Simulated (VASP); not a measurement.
Write the native input for VASP 6.6.1 that does the following.

| Property | Result |
| --- | --- |
| Task | electric field gradients |
| Functional | PBE |
| Potentials or basis | VASP PAW PBE potentials, release 64 (Na_pv, B, H) |
| Cutoff | 520 eV |
| k mesh | 7 × 7 × 5 |
| Occupations | fermi-dirac, width 0.02 eV |
| Spin | no spin polarisation |
| Dipole correction | no |
| Further INCAR settings | ALGO = Normal; EDIFF = 1e-08; NBANDS = 26 |

The structure of NaBH4 lies in POSCAR:

```
NaBH4
1.0
    4.2763238900      0.0000000000      0.0000000000
    0.0000000000      4.2763238900      0.0000000000
    0.0000000000      0.0000000000      5.7988274300
Na B H
2 2 8
Direct
    0.5000000000      0.5000000000      0.5000000000
    0.0000000000      0.0000000000      0.0000000000
    0.5000000000      0.5000000000      0.0000000000
    0.0000000000      0.0000000000      0.5000000000
    0.9914190300      0.2332125400      0.3792786900
    0.0085809700      0.7667874600      0.3792786900
    0.2332125400      0.0085809700      0.6207213100
    0.4914190300      0.2667874600      0.1207213100
    0.2667874600      0.5085809700      0.8792786900
    0.7667874600      0.9914190300      0.6207213100
    0.7332125400      0.4914190300      0.8792786900
    0.5085809700      0.7332125400      0.1207213100
```

The cell comes from a database or a generator and needn't be the stable form of this composition.

The input as run:

INCAR

```
ALGO = Normal
EDIFF = 1E-8
ENCUT = 520
GGA = PE
ISIF = 2
ISMEAR = -1
LASPH = T
LCHARG = F
LEFG = T
LREAL = F
LWAVE = F
NBANDS = 26
NELM = 60
PREC = Accurate
SIGMA = 0.02
```

KPOINTS

```
k-points
0
Gamma
  7 7 5
```

Potentials or basis: VASP PAW PBE potentials, release 64 (Na_pv, B, H).

Run with:

```sh
$ cat potpaw_PBE.64/Na_pv/POTCAR potpaw_PBE.64/B/POTCAR potpaw_PBE.64/H/POTCAR > POTCAR
$ mpirun -np 1 vasp_std > vasp.out
```

It gave:

- Pressure: 1.4 GPa
- Largest force: 0.098 eV/Å
- Band gap on the k mesh: 6.34 eV, indirect (least direct gap 6.39 eV)

Caveat: an odd mesh through Γ misses points on the zone boundary, where band edges often lie.

Run time: 45 s on 1 thread of Intel(R) Xeon(R) 6975P-C (Granite Rapids), with other jobs on the host, peak memory 0.23 GiB.
